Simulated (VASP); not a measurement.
# GdIn (P4/mmm) in VASP: notebook, part 2 of 2

VASP 6.6.1.

## 3. Single point, PBEsol+D3(BJ), collinear spin, ferromagnetic start

This run uses another cell than the first one, of 24.70 Å³/atom.

Input file INCAR:

```
SYSTEM = GdIn
ALGO = Normal
EDIFF = 1E-6
ENCUT = 520
GGA = PS
ISIF = 2
ISMEAR = -1
ISPIN = 2
IVDW = 12
LASPH = .TRUE.
LCHARG = .FALSE.
LMAXMIX = 6
LORBIT = 11
LREAL = .FALSE.
LWAVE = .FALSE.
MAGMOM = 9.1 0
NBANDS = 26
NELM = 150
PREC = Accurate
SIGMA = 0.1
```

Input file KPOINTS:

```
k-points
0
G
  8 8 8
  0 0 0
```

Input file POSCAR:

```
GdIn
1.0
    3.7317512321      0.0000000000      0.0000000000
    0.0000000000      3.7317512321      0.0000000000
    0.0000000000      0.0000000000      3.5466251919
Gd In
1 1
Direct
    0.0000000000      0.0000000000      0.0000000000
    0.5000000000      0.5000000000      0.5000000000
```

Potentials or basis: VASP PAW PBE potentials, release 64 (Gd, In_d).

The run is started by

```bash
$ cat potpaw_PBE.64/Gd/POTCAR potpaw_PBE.64/In_d/POTCAR > POTCAR
$ mpirun -np 1 vasp_std > vasp.out
```

OUTCAR:

```text
SYSTEM = GdIn
   EDIFF = 1E-6
   ENCUT = 520
   GGA = PS
   ISIF = 2
   ISMEAR = -1
   ISPIN = 2
   IVDW = 12
   LASPH = .TRUE.
   LORBIT = 11
   LREAL = .FALSE.
   NELM = 150
   PREC = Accurate
 IVDW          = 12

 ion  position               nearest neighbor table
   1  0.000  0.000  0.000-   2 3.18   2 3.18   2 3.18   2 3.18   2 3.18   2 3.18   2 3.18   2 3.18

   2  0.500  0.500  0.500-   1 3.18   1 3.18   1 3.18   1 3.18   1 3.18   1 3.18   1 3.18   1 3.18

  LATTYP: Found a simple tetragonal cell.
 ALAT       =     3.7317512321
 C/A-ratio  =     0.9503916449

  Lattice vectors:

 A1 = (   3.7317512321,   0.0000000000,   0.0000000000)
 A2 = (   0.0000000000,   3.7317512321,   0.0000000000)
 A3 = (   0.0000000000,   0.0000000000,   3.5466251919)

Analysis of symmetry for initial positions (statically):
=====================================================================
 Subroutine PRICEL returns:
 Original cell was already a primitive cell.

 Routine SETGRP: Setting up the symmetry group for a
 simple tetragonal supercell.

 Subroutine GETGRP returns: Found 16 space group operations
 (whereof 16 operations were pure point group operations)
 out of a pool of 16 trial point group operations.

The static configuration has the point symmetry D_4h.

Analysis of symmetry for dynamics (positions and initial velocities):
=====================================================================
 Subroutine PRICEL returns:
 Original cell was already a primitive cell.

 Routine SETGRP: Setting up the symmetry group for a
 simple tetragonal supercell.

 Subroutine GETGRP returns: Found 16 space group operations
 (whereof 16 operations were pure point group operations)
 out of a pool of 16 trial point group operations.

The dynamic configuration has the point symmetry D_4h.

Analysis of structural, dynamic, and magnetic symmetry:
=====================================================================
 Subroutine PRICEL returns:
 Original cell was already a primitive cell.

 Routine SETGRP: Setting up the symmetry group for a
 simple tetragonal supercell.

 Subroutine GETGRP returns: Found 16 space group operations
 (whereof 16 operations were pure point group operations)
 out of a pool of 16 trial point group operations.

The overall configuration has the point symmetry D_4h.

 Subroutine INISYM returns: Found 16 space group operations
 (whereof 16 operations are pure point group operations),
 and found     1 'primitive' translations

----------------------------------------------------------------------------------------

                                     Primitive cell

  volume of cell :      49.3902

  direct lattice vectors                    reciprocal lattice vectors
     3.731751232  0.000000000  0.000000000     0.267970703  0.000000000  0.000000000
     0.000000000  3.731751232  0.000000000     0.000000000  0.267970703  0.000000000
     0.000000000  0.000000000  3.546625192     0.000000000  0.000000000  0.281958184

  length of vectors
     3.731751232  3.731751232  3.546625192     0.267970703  0.267970703  0.281958184

  position of ions in fractional coordinates (direct lattice)
     0.000000000  0.000000000  0.000000000
[... 70 lines left out ...]
   ISTART =      0    job   : 0-new  1-cont  2-samecut
   ICHARG =      2    charge: 1-file 2-atom 10-const
   ISPIN  =      2    spin polarized calculation?
   LNONCOLLINEAR =      F non collinear calculations
   LSORBIT =      F    spin-orbit coupling
   LASPH  =      T    aspherical Exc in radial PAW
   ENCUT  =  520.0 eV  38.22 Ry    6.18 a.u.   6.94  6.94  6.59*2*pi/ulx,y,z
   NELM   =    150;   NELMIN=  2; NELMDL= -5     # of ELM steps
   EDIFF  = 0.1E-05   stopping-criterion for ELM
   LREAL  =      F    real-space projection
   EDIFFG = 0.1E-04   stopping-criterion for IOM
   NSW    =      0    number of steps for IOM
   IBRION =     -1    ionic relax: 0-MD 1-quasi-New 2-CG
   NFREE  =      0    steps in history (QN), initial steepest desc. (CG)
   ISIF   =      2    stress and relaxation
   ISYM   =      2    0-nonsym 1-usesym 2-fastsym
   POTIM  = 0.5000    time-step for ionic-motion
   TEBEG  =    0.0;   TEEND  =   0.0 temperature during run
   PSTRESS=    0.0 pullay stress
   NELECT =      31.0000    total number of electrons
   NUPDOWN=      -1.0000    fix difference up-down
   EMIN   =  10.00;   EMAX   =-10.00  energy-range for DOS
   EFERMI =   0.00;   METHOD = LEGACY
   ISMEAR =    -1;   SIGMA  =   0.10  broadening in eV -4-tet -1-fermi 0-gaus
   EFERMI_NEDOS =   21; number of points for ismear=-14 and -15
   IALGO  =     38    algorithm
   IMIX   =      4    mixing-type and parameters
     AMIX     =   0.40;   BMIX     =  1.00
     AMIX_MAG =   1.60;   BMIX_MAG =  1.00
  volume/ion in A,a.u.               =      24.70       166.65
  Fermi-wavevector in a.u.,A,eV,Ry     =   1.401679  2.648789 26.731414  1.964703
  Thomas-Fermi vector in A             =   2.524516
   LORBIT       =     11    0 simple, 1 ext, 2 COOP (PROOUT), +10 PAW based schemes
   GGA     = PS    functional components
   LHFCALC =     F    Hartree Fock is set to
   AEXX    =    0.0000 exact exchange contribution
   IVDW    =    12    specifies the selected vdW correction
   LEPSILON=     F    determine dielectric tensor
   LRPA    =     F    only Hartree local field effects (RPA)
 spin polarized calculation
  energy-cutoff  :      520.00
  volume of cell :       49.39
 maximum number of plane-waves:      1346
 NGX is ok and might be reduce to    28
   NGX = 13   NGY = 13   NGZ = 13

 number of electron      30.9999998 magnetization       7.1878245

 Free energy of the ion-electron system (eV)
  ---------------------------------------------------
  ext. energy  EPLUGINS =         0.00000000
  ---------------------------------------------------
  free energy    TOTEN  =       -16.08107408 eV

  energy without entropy =      -16.02772556  energy(sigma->0) =      -16.05439982

 E-fermi :   6.3088     XC(G=0): -11.1132

 val. band max:        6.3034691371   @ k =   0.0000   0.0000   0.1250
 cond. band min:       6.3089555744   @ k =   0.5000   0.3750   0.3750
 fundamental gap:      0.0054864373
 Fermi energy:         6.3087649825

 spin component 1

 k-point     1 :       0.0000    0.0000    0.0000
  band No.  band energies     occupation
      1     -38.7735      1.00000
      2     -16.1064      1.00000
      3     -16.1064      1.00000
      4     -16.0269      1.00000
      5      -8.0803      1.00000
      6      -8.0452      1.00000
[... 685 lines left out ...]
     25      14.0051      0.00000
     26      14.4604      0.00000

 [... further k-points ...]

 spin component 2

 k-point     1 :       0.0000    0.0000    0.0000
  band No.  band energies     occupation
      1     -35.6449      1.00000
      2     -13.8436      1.00000
      3     -13.8436      1.00000
      4     -13.7243      1.00000
      5      -8.0885      1.00000
      6      -8.0549      1.00000
[... 685 lines left out ...]
     25      14.5227      0.00000
     26      15.1555      0.00000

 [... further k-points ...]

------------------------ aborting loop because EDIFF is reached ----------------------------------------

 Edisp (eV)   -1.03330

 E8    (eV) :    -0.7627

  FORCE on cell =-STRESS in cart. coord.  units (eV):
  Direction    XX          YY          ZZ          XY          YZ          ZX
  --------------------------------------------------------------------------------------
  -------------------------------------------------------------------------------------
  Total       0.14972     0.14972     0.34464     0.00000     0.00000     0.00000
  in kB       4.85687     4.85687    11.17985     0.00000     0.00000     0.00000
  external pressure =        6.96 kB  Pullay stress =        0.00 kB

 VOLUME and BASIS-vectors are now :
 -----------------------------------------------------------------------------
  energy-cutoff  :      520.00
  volume of cell :       49.39
      direct lattice vectors                 reciprocal lattice vectors
     3.731751232  0.000000000  0.000000000     0.267970703  0.000000000  0.000000000
     0.000000000  3.731751232  0.000000000     0.000000000  0.267970703  0.000000000
     0.000000000  0.000000000  3.546625192     0.000000000  0.000000000  0.281958184

 POSITION                                       TOTAL-FORCE (eV/Angst)
 -----------------------------------------------------------------------------------
      0.00000      0.00000      0.00000         0.000000      0.000000      0.000000
      1.86588      1.86588      1.77331         0.000000      0.000000      0.000000
 -----------------------------------------------------------------------------------
    total drift:                                0.000000      0.000000      0.000000

  FREE ENERGIE OF THE ION-ELECTRON SYSTEM (eV)
  ---------------------------------------------------
  free  energy   TOTEN  =       -17.1143782881 eV

  energy  without entropy=      -17.0610297718  energy(sigma->0) =      -17.08770403

 total charge

# of ion       s       p       d       f       tot
--------------------------------------------------
    1        2.039   5.580   0.597   7.023  15.239
    2        0.937   0.792   9.833   0.000  11.562
--------------------------------------------------
tot          2.976   6.372  10.430   7.023  26.801

 magnetization (x)

# of ion       s       p       d       f       tot
--------------------------------------------------
    1        0.000  -0.066   0.153   6.757   6.844
    2       -0.020  -0.018   0.005   0.000  -0.034
--------------------------------------------------
tot         -0.020  -0.084   0.157   6.757   6.810
```

OSZICAR:

```text
N       E                     dE             d eps       ncg     rms          rms(c)
DAV:   1     0.222273270940E+03    0.22227E+03   -0.12328E+04 10510   0.585E+03
DAV:   2     0.248050645071E+02   -0.19747E+03   -0.17075E+03  9756   0.467E+02
DAV:   3    -0.100691165450E+02   -0.34874E+02   -0.33914E+02 11184   0.157E+02
[... 13 lines left out ...]
DAV:  17    -0.160810787405E+02    0.14096E-04   -0.21702E-04 13862   0.145E-01    0.490E-01
DAV:  18    -0.160811021756E+02   -0.23435E-04   -0.92051E-05 12336   0.234E-01    0.272E-01
DAV:  19    -0.160810733171E+02    0.28858E-04   -0.10598E-04 10376   0.265E-01    0.176E-01
DAV:  20    -0.160810785411E+02   -0.52240E-05   -0.23054E-05 13686   0.895E-02    0.162E-01
DAV:  21    -0.160810745197E+02    0.40215E-05   -0.10125E-05 10692   0.710E-02    0.541E-02
DAV:  22    -0.160810740752E+02    0.44447E-06   -0.13051E-06  6866   0.248E-02
   1 F= -.17114378E+02 E0= -.17087704E+02  d E =-.533485E-01  mag=     7.1878
```

It took 6.4 min on 1 thread of Intel Xeon 8259CL, shared host; peak memory 0.31 GiB.

Results:

| Quantity | Value |
| --- | --- |
| Free energy | -17.1144 eV |
| Pressure | 0.7 GPa |
| Net moment | 7.19 μB per cell |
| Site moments | Gd +6.84; In -0.03 μB |
| Valence electrons inside the program's atomic spheres | Gd 15.24; In 11.56 |
| Dispersion energy per atom | -0.517 eV |

Caveat: three body term missing; the PAW data sets were made with another functional, which shifts forces and pressure a little; spin-orbit coupling is left out, which moves the levels of the heavy elements; semilocal functionals describe open f shells poorly, which spoils levels, moments and volumes.

## 4. Single point, PBEsol+D3(BJ), collinear spin, ferromagnetic start

This run uses another cell than the first one, of 25.36 Å³/atom.

Input file INCAR:

```
PREC = Accurate
ENCUT = 520
EDIFF = 1E-6
ISMEAR = -1
SIGMA = 0.1
LREAL = F
LASPH = T
NELM = 150
ALGO = Normal
ISIF = 2
LWAVE = F
LCHARG = F
ISPIN = 2
MAGMOM = 9.1 0
LORBIT = 11
LMAXMIX = 6
GGA = PS
IVDW = 12
NBANDS = 26
```

Input file KPOINTS:

```
Automatic mesh
0
Gamma
  8 8 8
```

Input file POSCAR:

```
GdIn
1.0
    3.7650722026      0.0000000000      0.0000000000
    0.0000000000      3.7650722026      0.0000000000
    0.0000000000      0.0000000000      3.5782931639
Gd In
1 1
Direct
    0.0000000000      0.0000000000      0.0000000000
    0.5000000000      0.5000000000      0.5000000000
```

Potentials or basis: VASP PAW PBE potentials, release 64 (Gd, In_d).

The run is started by

```bash
$ cat potpaw_PBE.64/Gd/POTCAR potpaw_PBE.64/In_d/POTCAR > POTCAR
$ mpirun -np 1 vasp_std > vasp.out
```

OUTCAR:

```text
PREC = Accurate
   ENCUT = 520
   EDIFF = 1E-6
   ISMEAR = -1
   LREAL = F
   LASPH = T
   NELM = 150
   ISIF = 2
   ISPIN = 2
   LORBIT = 11
   GGA = PS
   IVDW = 12
 IVDW          = 12

 ion  position               nearest neighbor table
   1  0.000  0.000  0.000-   2 3.21   2 3.21   2 3.21   2 3.21   2 3.21   2 3.21   2 3.21   2 3.21

   2  0.500  0.500  0.500-   1 3.21   1 3.21   1 3.21   1 3.21   1 3.21   1 3.21   1 3.21   1 3.21

  LATTYP: Found a simple tetragonal cell.
 ALAT       =     3.7650722026
 C/A-ratio  =     0.9503916449
[... 1614 lines left out ...]

 VOLUME and BASIS-vectors are now :
 -----------------------------------------------------------------------------
  energy-cutoff  :      520.00
  volume of cell :       50.73
      direct lattice vectors                 reciprocal lattice vectors
     3.765072203  0.000000000  0.000000000     0.265599156  0.000000000  0.000000000
     0.000000000  3.765072203  0.000000000     0.000000000  0.265599156  0.000000000
     0.000000000  0.000000000  3.578293164     0.000000000  0.000000000  0.279462848

 POSITION                                       TOTAL-FORCE (eV/Angst)
 -----------------------------------------------------------------------------------
      0.00000      0.00000      0.00000         0.000000      0.000000      0.000000
      1.88254      1.88254      1.78915         0.000000      0.000000      0.000000
 -----------------------------------------------------------------------------------
    total drift:                                0.000000      0.000000      0.000000

  FREE ENERGIE OF THE ION-ELECTRON SYSTEM (eV)
  ---------------------------------------------------
  free  energy   TOTEN  =       -17.1134120165 eV

  energy  without entropy=      -17.0565758311  energy(sigma->0) =      -17.08499392

 total charge

# of ion       s       p       d       f       tot
--------------------------------------------------
    1        2.038   5.579   0.579   7.029  15.224
    2        0.934   0.773   9.831   0.000  11.538
--------------------------------------------------
tot          2.973   6.352  10.410   7.029  26.763

 magnetization (x)

# of ion       s       p       d       f       tot
--------------------------------------------------
    1        0.000  -0.067   0.153   6.754   6.841
    2       -0.019  -0.017   0.005   0.000  -0.032
--------------------------------------------------
tot         -0.019  -0.084   0.158   6.754   6.809
```

OSZICAR:

```text
N       E                     dE             d eps       ncg     rms          rms(c)
DAV:   1     0.221344344968E+03    0.22134E+03   -0.12283E+04 10546   0.583E+03
DAV:   2     0.247464546020E+02   -0.19660E+03   -0.17055E+03  9760   0.454E+02
[... 15 lines left out ...]
DAV:  18    -0.161081033895E+02   -0.17847E-04   -0.83109E-04 10014   0.736E-01    0.635E-01
DAV:  19    -0.161080269690E+02    0.76420E-04   -0.15242E-04 11776   0.260E-01    0.488E-01
DAV:  20    -0.161080177159E+02    0.92530E-05   -0.11994E-05 13208   0.484E-02    0.354E-01
DAV:  21    -0.161080165580E+02    0.11579E-05   -0.23672E-06  8708   0.112E-02    0.320E-01
DAV:  22    -0.161080048341E+02    0.11724E-04   -0.67489E-05  9568   0.214E-01    0.138E-01
DAV:  23    -0.161080036877E+02    0.11464E-05   -0.79984E-06 12024   0.541E-02    0.196E-02
DAV:  24    -0.161080039110E+02   -0.22328E-06   -0.28045E-07  4738   0.116E-02
   1 F= -.17113412E+02 E0= -.17084994E+02  d E =-.568362E-01  mag=     7.1925
```

Run time: 6.8 min. Hardware: 1 thread of Intel Xeon 8259CL, shared host; peak memory 0.32 GiB.

Results:

```yaml
Free_energy: -17.1134 eV
Pressure: -1.0 GPa
Net_moment: 7.19 μB per cell
Site_moments: Gd +6.84; In -0.03 μB
Valence_electrons_inside_the_program's_atomic_spheres: Gd 15.22; In 11.54
Dispersion_energy_per_atom: -0.503 eV
```

Caveat: three body term missing; the PAW data sets were made with another functional, which shifts forces and pressure a little; spin-orbit coupling is left out, which moves the levels of the heavy elements; semilocal functionals describe open f shells poorly, which spoils levels, moments and volumes. The state reached can hang on the start; a lower one may exist.

## 5. Overview

```csv
cell,gap on the mesh (eV),pressure (GPa),moment (μB)
"a = 3.698, b = 3.698, c = 3.514 Å, 2 atoms",none,2.7,7.18
"a = 3.732, b = 3.732, c = 3.547 Å, 2 atoms",none,0.7,7.19
"a = 3.765, b = 3.765, c = 3.578 Å, 2 atoms",none,-1.0,7.19
```

Alike in all rows: task single point; level PBEsol+D3(BJ); potentials or basis VASP PAW PBE potentials, release 64 (Gd, In_d); spin collinear, ferromagnetic start; k mesh 8 × 8 × 8; cutoff (eV) 520; smearing fermi-dirac 0.1 eV.

Caveats: three body term missing; the PAW data sets were made with another functional, which shifts forces and pressure a little; spin-orbit coupling is left out, which moves the levels of the heavy elements; semilocal functionals describe open f shells poorly, which spoils levels, moments and volumes.

Total energies depend on the potentials used, so only differences within one code and one set of settings carry meaning.

The gap in the log of VASP goes by the Fermi energy; the results here count the filled bands.